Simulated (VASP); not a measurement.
# ScZn: single point with r2SCAN

ScZn:

```
Zn Sc
1.0
     3.35000    0.00000    0.00000
     0.00000    3.35000    0.00000
     0.00000    0.00000    3.35000
Zn Sc
1 1
Direct
  0.50000 0.50000 0.50000
  0.00000 0.00000 0.00000
```

| Property | Result |
| --- | --- |
| Program | VASP 6.6.1 |
| Task | single point |
| Functional | r2SCAN |
| Potentials or basis | VASP PAW PBE potentials, release 64 (Zn, Sc_sv) |
| Cutoff | 900 eV |
| k mesh | 19 × 19 × 19 |
| Occupations | fermi-dirac, width 0.05 eV |
| Spin | no spin polarisation |

- Pressure: -0.9 GPa
- Band gap on the k mesh: none (metal or under the smearing width)

Levels at points of the mesh, in eV from the Fermi level:
| k point | band 9 | band 10 | band 11 | band 12 | band 13 | band 14 | band 15 |
| --- | --- | --- | --- | --- | --- | --- | --- |
| (0.00, 0.00, 0.00) | -7.16 | -7.16 | 0.17 | 0.17 | 3.10 | 3.10 | 3.10 |

It took 8.9 min on 1 thread of Intel(R) Xeon(R) 6975P-C (Granite Rapids) (shared host), peak memory 0.47 GiB.

Caveat: the PAW data sets were made with another functional, which shifts forces and pressure a little.
